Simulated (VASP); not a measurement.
The system is CSO.

```
CELL_PARAMETERS angstrom
3.06157 1.76760 1.96220
-3.06157 1.76760 1.96220
0.00000 -3.53520 1.96220
ATOMIC_POSITIONS crystal
C 0.79866 0.79866 0.79866
S 0.53046 0.53046 0.53046
O 0.00107 0.00107 0.00107
```

The cell comes from a database or a generator and needn't be the stable form of this composition.

The cell isn't the ideal one: a relaxed cell with its volume scaled by 1.04.

* Program: VASP 6.6.1
* Task: relaxation of shape and atoms at fixed volume
* Functional: rev-vdW-DF2
* Potentials or basis: VASP PAW PBE potentials, release 64 (C, S, O)
* Cutoff: 600 eV
* k mesh: 9 × 9 × 7
* Occupations: gaussian, width 0.03 eV
* Spin: no spin polarisation

At the start: pressure -2.9 GPa; volume 21.24 Å³/atom.

Where does the relaxation end?

Over 10 steps the energy falls by 7.1 meV/atom; space group R3m (No. 160, to 0.05 Å).

The path:
```csv
step,energy change (eV),largest force (eV/Å),pressure (GPa)
1,0.0000,1.4671,-2.93
2,0.9681,17.1624,19.78
3,-0.0193,0.4691,-0.70
4,-0.0194,0.5406,-0.56
5,-0.0194,0.5714,-0.50
6,0.0211,2.8458,1.18
7,-0.0213,0.0135,-0.25
8,-0.0213,0.0178,-0.24
9,-0.0213,0.0781,-0.11
10,-0.0213,0.0028,-0.22
```

Final structure:
```
CELL_PARAMETERS angstrom
3.07165 1.77342 1.94934
-3.07165 1.77342 1.94934
0.00000 -3.54684 1.94934
ATOMIC_POSITIONS crystal
C 0.79855 0.79855 0.79855
S 0.53200 0.53200 0.53200
O 0.99964 0.99964 0.99964
```

Caveat: the standard files for N, O and F lose accuracy on very short bonds; the PAW data sets were made with another functional, which shifts forces and pressure a little.

Run time: the rev-vdW-DF2 relaxation behind this (3 atoms in its input) took 5.5 min (wall time) on one MPI rank of AMD EPYC 9R45 (Zen 5). Command: `mpirun -np 1 vasp_std > vasp.out`. The host was shared, so the time is rough.
